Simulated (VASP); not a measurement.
# CaAu5 (F-43m) in VASP: further runs

CaAu5 is run at these levels: PBEsol; tasks: single point.

Everything below comes from runs of VASP 6.6.1. Logs are shortened: lines on timing, memory, paths and dates and some standing lists are left out, and cuts for length are marked.

## 1. The cell of the first run

Symmetry: F-43m, No. 216, cubic system. Conventional cell: a = 7.520 Å, b = 7.520 Å, c = 7.520 Å, α = 90.00°, β = 90.00°, γ = 90.00°. Ca (site symmetry -43m) has 16 Au at 3.12 to 3.26 Å within 4.1 Å. Au (site symmetry -43m) has 12 Au at 3.12 Å and 4 Ca at 3.26 Å within 4.1 Å. Au (site symmetry 3m) has 9 Au at 2.65 to 3.12 Å and 3 Ca at 3.12 Å within 3.5 Å.

## 2. Single point, PBEsol

Input file INCAR:

```
  PREC = Accurate
  ENCUT = 500
  EDIFF = 1E-6
  ISMEAR = 0
  SIGMA = 0.1
  LREAL = False
  LASPH = True
  NELM = 120
  ALGO = Normal
  ISIF = 2
  LWAVE = False
  LCHARG = False
  GGA = PS
  NBANDS = 42
  GGA_COMPAT = False
```

Input file KPOINTS:

```
regular mesh
0
Gamma
  8 8 8
```

Input file POSCAR:

```
CaAu5
1.0
    0.0000000000      3.7599979484      3.7599979484
    3.7599979484      0.0000000000      3.7599979484
    3.7599979484      3.7599979484      0.0000000000
Ca Au
1 5
Direct
    0.0000000000      0.0000000000      0.0000000000
    0.7500000000      0.7500000000      0.7500000000
    0.3752715019      0.8741854942      0.3752715019
    0.3752715019      0.3752715019      0.8741854942
    0.3752715019      0.3752715019      0.3752715019
    0.8741854942      0.3752715019      0.3752715019
```

Potentials or basis: VASP PAW PBE potentials, release 64 (Ca_sv, Au).

The run is started by

```console
cat potpaw_PBE.64/Ca_sv/POTCAR potpaw_PBE.64/Au/POTCAR > POTCAR
mpirun -np 1 vasp_std > vasp.out
```

OUTCAR:

```text
PREC = Accurate
   ENCUT = 500
   EDIFF = 1E-6
   ISMEAR = 0
   LREAL = False
   LASPH = True
   NELM = 120
   ISIF = 2
   GGA = PS

 ion  position               nearest neighbor table
   1  0.000  0.000  0.000-   3 3.12   4 3.12   6 3.12   5 3.12   5 3.12   5 3.12   4 3.12   3 3.12
                             6 3.12   3 3.12   4 3.12   6 3.12   2 3.26   2 3.26   2 3.26   2 3.26
   2  0.750  0.750  0.750-   3 3.12   4 3.12   4 3.12   6 3.12   3 3.12   6 3.12   5 3.12   5 3.12
                             5 3.12   3 3.12   4 3.12   6 3.12   1 3.26   1 3.26   1 3.26   1 3.26
   3  0.375  0.874  0.375-   4 2.65   5 2.65   6 2.65   4 2.66   5 2.66   6 2.66   2 3.12   2 3.12
                             2 3.12   1 3.12   1 3.12   1 3.12
   4  0.375  0.375  0.874-   3 2.65   5 2.65   6 2.65   5 2.66   3 2.66   6 2.66   2 3.12   2 3.12
                             2 3.12   1 3.12   1 3.12   1 3.12
   5  0.375  0.375  0.375-   3 2.65   4 2.65   6 2.65   4 2.66   3 2.66   6 2.66   2 3.12   2 3.12
                             2 3.12   1 3.12   1 3.12   1 3.12
   6  0.874  0.375  0.375-   3 2.65   4 2.65   5 2.65   5 2.66   4 2.66   3 2.66   2 3.12   2 3.12
                             2 3.12   1 3.12   1 3.12   1 3.12

  LATTYP: Found a face centered cubic cell.
 ALAT       =     7.5199958968

  Lattice vectors:

 A1 = (   0.0000000000,   3.7599979484,   3.7599979484)
 A2 = (   3.7599979484,   0.0000000000,   3.7599979484)
 A3 = (   3.7599979484,   3.7599979484,   0.0000000000)

Analysis of symmetry for initial positions (statically):
=====================================================================
 Subroutine PRICEL returns:
 Original cell was already a primitive cell.

 Routine SETGRP: Setting up the symmetry group for a
 face centered cubic supercell.

 Subroutine GETGRP returns: Found 24 space group operations
 (whereof 24 operations were pure point group operations)
 out of a pool of 48 trial point group operations.

The static configuration has the point symmetry T_d .

Analysis of symmetry for dynamics (positions and initial velocities):
=====================================================================
 Subroutine PRICEL returns:
 Original cell was already a primitive cell.

 Routine SETGRP: Setting up the symmetry group for a
 face centered cubic supercell.

 Subroutine GETGRP returns: Found 24 space group operations
 (whereof 24 operations were pure point group operations)
 out of a pool of 48 trial point group operations.

The dynamic configuration has the point symmetry T_d .

 Subroutine INISYM returns: Found 24 space group operations
 (whereof 24 operations are pure point group operations),
 and found     1 'primitive' translations

----------------------------------------------------------------------------------------

                                     Primitive cell

  volume of cell :     106.3146

  direct lattice vectors                    reciprocal lattice vectors
     0.000000000  3.759997948  3.759997948    -0.132978796  0.132978796  0.132978796
     3.759997948  0.000000000  3.759997948     0.132978796 -0.132978796  0.132978796
     3.759997948  3.759997948  0.000000000     0.132978796  0.132978796 -0.132978796

  length of vectors
     5.317440093  5.317440093  5.317440093     0.230326031  0.230326031  0.230326031

  position of ions in fractional coordinates (direct lattice)
     0.000000000  0.000000000  0.000000000
     0.750000000  0.750000000  0.750000000
     0.375271502  0.874185494  0.375271502
     0.375271502  0.375271502  0.874185494
     0.375271502  0.375271502  0.375271502
     0.874185494  0.375271502  0.375271502

  ion indices of the primitive-cell ions
   primitive index   ion index
                 1           1
                 2           2
                 3           3
                 4           4
                 5           5
                 6           6

----------------------------------------------------------------------------------------

 KPOINTS: regular mesh

Automatic generation of k-mesh.
 Grid dimensions read from file:
 generate k-points for:    8    8    8

 Generating k-lattice:

  Cartesian coordinates                     Fractional coordinates (reciprocal lattice)
    -0.016622349  0.016622349  0.016622349     0.125000000  0.000000000  0.000000000
     0.016622349 -0.016622349  0.016622349     0.000000000  0.125000000  0.000000000
     0.016622349  0.016622349 -0.016622349     0.000000000  0.000000000  0.125000000

  Length of vectors
     0.028790754  0.028790754  0.028790754

  Shift w.r.t. Gamma in fractional coordinates (k-lattice)
     0.000000000  0.000000000  0.000000000

 Subroutine IBZKPT returns following result:
 ===========================================

 Found     29 irreducible k-points:

 Following reciprocal coordinates:
            Coordinates               Weight
  0.000000  0.000000  0.000000      1.000000
  0.125000  0.000000  0.000000      8.000000
  0.250000  0.000000  0.000000      8.000000
  0.375000  0.000000  0.000000      8.000000
  0.500000  0.000000  0.000000      4.000000
  0.125000  0.125000  0.000000      6.000000
[... 16 lines left out ...]
  0.500000  0.250000  0.125000     48.000000
 -0.375000  0.250000  0.125000     24.000000
 [... further k-points ...]
   k-points           NKPTS =     29   k-points in BZ     NKDIM =     29   number of bands    NBANDS=     42
   number of dos      NEDOS =    301   number of ions     NIONS =      6
   total plane-waves  NPLWV =  64000
   dimension x,y,z NGX =    40 NGY =   40 NGZ =   40
   dimension x,y,z NGXF=    80 NGYF=   80 NGZF=   80
   ions per type =               1   5
   NGX,Y,Z   is equivalent  to a cutoff of  12.51, 12.51, 12.51 a.u.
   NGXF,Y,Z  is equivalent  to a cutoff of  25.01, 25.01, 25.01 a.u.
 SYSTEM =  unknown system
   PREC   = accura    normal or accurate (medium, high low for compatibility)
   ISTART =      0    job   : 0-new  1-cont  2-samecut
   ICHARG =      2    charge: 1-file 2-atom 10-const
   ISPIN  =      1    spin polarized calculation?
   LNONCOLLINEAR =      F non collinear calculations
   LSORBIT =      F    spin-orbit coupling
   LASPH  =      T    aspherical Exc in radial PAW
   ENCUT  =  500.0 eV  36.75 Ry    6.06 a.u.   9.69  9.69  9.69*2*pi/ulx,y,z
   NELM   =    120;   NELMIN=  2; NELMDL= -5     # of ELM steps
   EDIFF  = 0.1E-05   stopping-criterion for ELM
   LREAL  =      F    real-space projection
   EDIFFG = 0.1E-04   stopping-criterion for IOM
   NSW    =      0    number of steps for IOM
   IBRION =     -1    ionic relax: 0-MD 1-quasi-New 2-CG
   NFREE  =      0    steps in history (QN), initial steepest desc. (CG)
   ISIF   =      2    stress and relaxation
   ISYM   =      2    0-nonsym 1-usesym 2-fastsym
   POTIM  = 0.5000    time-step for ionic-motion
   TEBEG  =    0.0;   TEEND  =   0.0 temperature during run
   PSTRESS=    0.0 pullay stress
   NELECT =      65.0000    total number of electrons
   NUPDOWN=      -1.0000    fix difference up-down
   EMIN   =  10.00;   EMAX   =-10.00  energy-range for DOS
   EFERMI =   0.00;   METHOD = LEGACY
   ISMEAR =     0;   SIGMA  =   0.10  broadening in eV -4-tet -1-fermi 0-gaus
   EFERMI_NEDOS =   21; number of points for ismear=-14 and -15
   IALGO  =     38    algorithm
   IMIX   =      4    mixing-type and parameters
     AMIX     =   0.40;   BMIX     =  1.00
     AMIX_MAG =   1.60;   BMIX_MAG =  1.00
  volume/ion in A,a.u.               =      17.72       119.57
  Fermi-wavevector in a.u.,A,eV,Ry     =   1.389467  2.625713 26.267673  1.930619
  Thomas-Fermi vector in A             =   2.513495
   LORBIT       =      0    0 simple, 1 ext, 2 COOP (PROOUT), +10 PAW based schemes
   GGA     = PS    functional components
   LHFCALC =     F    Hartree Fock is set to
   AEXX    =    0.0000 exact exchange contribution
   IVDW    =     0    specifies the selected vdW correction
   LEPSILON=     F    determine dielectric tensor
   LRPA    =     F    only Hartree local field effects (RPA)
 non-spin polarized calculation
 Gauss-broadening in eV      SIGMA  =   0.10
  energy-cutoff  :      500.00
  volume of cell :      106.31
 maximum number of plane-waves:      2733
   NGX = 19   NGY = 19   NGZ = 19

 number of electron      65.0000007 magnetization

 Free energy of the ion-electron system (eV)
  ---------------------------------------------------
  ext. energy  EPLUGINS =         0.00000000
  ---------------------------------------------------
  free energy    TOTEN  =       -23.87893247 eV

  energy without entropy =      -23.86916744  energy(sigma->0) =      -23.87404995

 E-fermi :   8.9161     XC(G=0): -12.3311

 val. band max:        8.8934052579   @ k =   0.5000   0.2500   0.0000
 cond. band min:       8.9786263478   @ k =   0.1250   0.1250   0.0000
 fundamental gap:      0.0852210899
 Fermi energy:         8.9161011752

 k-point     1 :       0.0000    0.0000    0.0000
  band No.  band energies     occupation
      1     -31.7511      2.00000
      2     -12.9094      2.00000
      3     -12.9094      2.00000
      4     -12.9094      2.00000
      5      -1.5726      2.00000
      6       0.7315      2.00000
[... 34 lines left out ...]
     41      15.2985      0.00000
     42      15.2985      0.00000

 k-point     2 :       0.1250    0.0000    0.0000
  band No.  band energies     occupation
      1     -31.7510      2.00000
      2     -12.9110      2.00000
      3     -12.9092      2.00000
      4     -12.9092      2.00000
      5      -1.4273      2.00000
      6       0.8415      2.00000
[... 34 lines left out ...]
     41      15.0962      0.00000
     42      15.0966      0.00000

 k-point     3 :       0.2500    0.0000    0.0000
  band No.  band energies     occupation
      1     -31.7509      2.00000
      2     -12.9149      2.00000
      3     -12.9088      2.00000
      4     -12.9088      2.00000
      5      -1.0343      2.00000
      6       1.1257      2.00000
[... 34 lines left out ...]
     41      14.8431      0.00000
     42      14.8431      0.00000

 k-point     4 :       0.3750    0.0000    0.0000
  band No.  band energies     occupation
      1     -31.7507      2.00000
      2     -12.9187      2.00000
      3     -12.9084      2.00000
      4     -12.9084      2.00000
      5      -0.5609      2.00000
      6       1.4370      2.00000
[... 844 lines left out ...]
     41      14.8890      0.00000
     42      15.3530      0.00000

 k-point    23 :       0.5000    0.2500    0.1250
  band No.  band energies     occupation
      1     -31.7506      2.00000
      2     -12.9171      2.00000
      3     -12.9109      2.00000
      4     -12.9088      2.00000
      5      -0.1940      2.00000
      6       1.4818      2.00000
[... 34 lines left out ...]
     41      15.0413      0.00000
     42      15.6847      0.00000

 k-point    24 :      -0.3750    0.2500    0.1250
  band No.  band energies     occupation
      1     -31.7505      2.00000
      2     -12.9179      2.00000
      3     -12.9110      2.00000
      4     -12.9089      2.00000
      5       0.0570      2.00000
      6       1.6681      2.00000
[... 34 lines left out ...]
     41      15.0774      0.00000
     42      16.1872      0.00000

 [... further k-points ...]

------------------------ aborting loop because EDIFF is reached ----------------------------------------

  FORCE on cell =-STRESS in cart. coord.  units (eV):
  Direction    XX          YY          ZZ          XY          YZ          ZX
  --------------------------------------------------------------------------------------
  -------------------------------------------------------------------------------------
  Total        7.8340536      7.8340536      7.8340536     -0.0000000      0.0000000     -0.0000000
  in kB      118.0604139    118.0604139    118.0604139     -0.0000000      0.0000000     -0.0000000
  external PRESSURE =     118.0604139 kB  Pullay stress =       0.0000000 kB

 VOLUME and BASIS-vectors are now :
 -----------------------------------------------------------------------------
  energy-cutoff  :      500.00
  volume of cell :      106.31
      direct lattice vectors                 reciprocal lattice vectors
     0.000000000  3.759997948  3.759997948    -0.132978796  0.132978796  0.132978796
     3.759997948  0.000000000  3.759997948     0.132978796 -0.132978796  0.132978796
     3.759997948  3.759997948  0.000000000     0.132978796  0.132978796 -0.132978796

 POSITION                                       TOTAL-FORCE (eV/Angst)
 -----------------------------------------------------------------------------------
      0.00000      0.00000      0.00000        -0.000000     -0.000000     -0.000000
      5.64000      5.64000      5.64000        -0.000000     -0.000000     -0.000000
      4.69796      2.82204      4.69796        -0.001319      0.001319     -0.001319
      4.69796      4.69796      2.82204        -0.001319     -0.001319      0.001319
      2.82204      2.82204      2.82204         0.001319      0.001319      0.001319
      2.82204      4.69796      4.69796         0.001319     -0.001319     -0.001319
 -----------------------------------------------------------------------------------
    total drift:                                0.000000      0.000000      0.000000

  FREE ENERGIE OF THE ION-ELECTRON SYSTEM (eV)
  ---------------------------------------------------
  free  energy   TOTEN  =       -23.8789324697 eV

  energy  without entropy=      -23.8691674363  energy(sigma->0) =      -23.87404995
```

Run time: 3 min. Hardware: 1 thread of Oxide Virtual Turin-like, shared host; peak memory 0.26 GiB.

What came out:

| Quantity | Value |
| --- | --- |
| Free energy | -23.8789 eV |
| Pressure | 11.8 GPa |
| Band gap on the k mesh | zero (an odd number of electrons rules out a gap without spin polarisation) |

Forces in eV/Å, atoms in the order of the input:
```
Ca   0.000  0.000  0.000
Au   0.000  0.000  0.000
Au  -0.001  0.001 -0.001
Au  -0.001 -0.001  0.001
Au   0.001  0.001  0.001
Au   0.001 -0.001 -0.001
```

Caveat: the cell stands under pressure; the PAW data sets were made with another functional, which shifts forces and pressure a little; spin-orbit coupling is left out, which moves the levels of the heavy elements.

(Part 1 of 2 ends here.)

The gap in the log of VASP goes by the Fermi energy; the results here count the filled bands.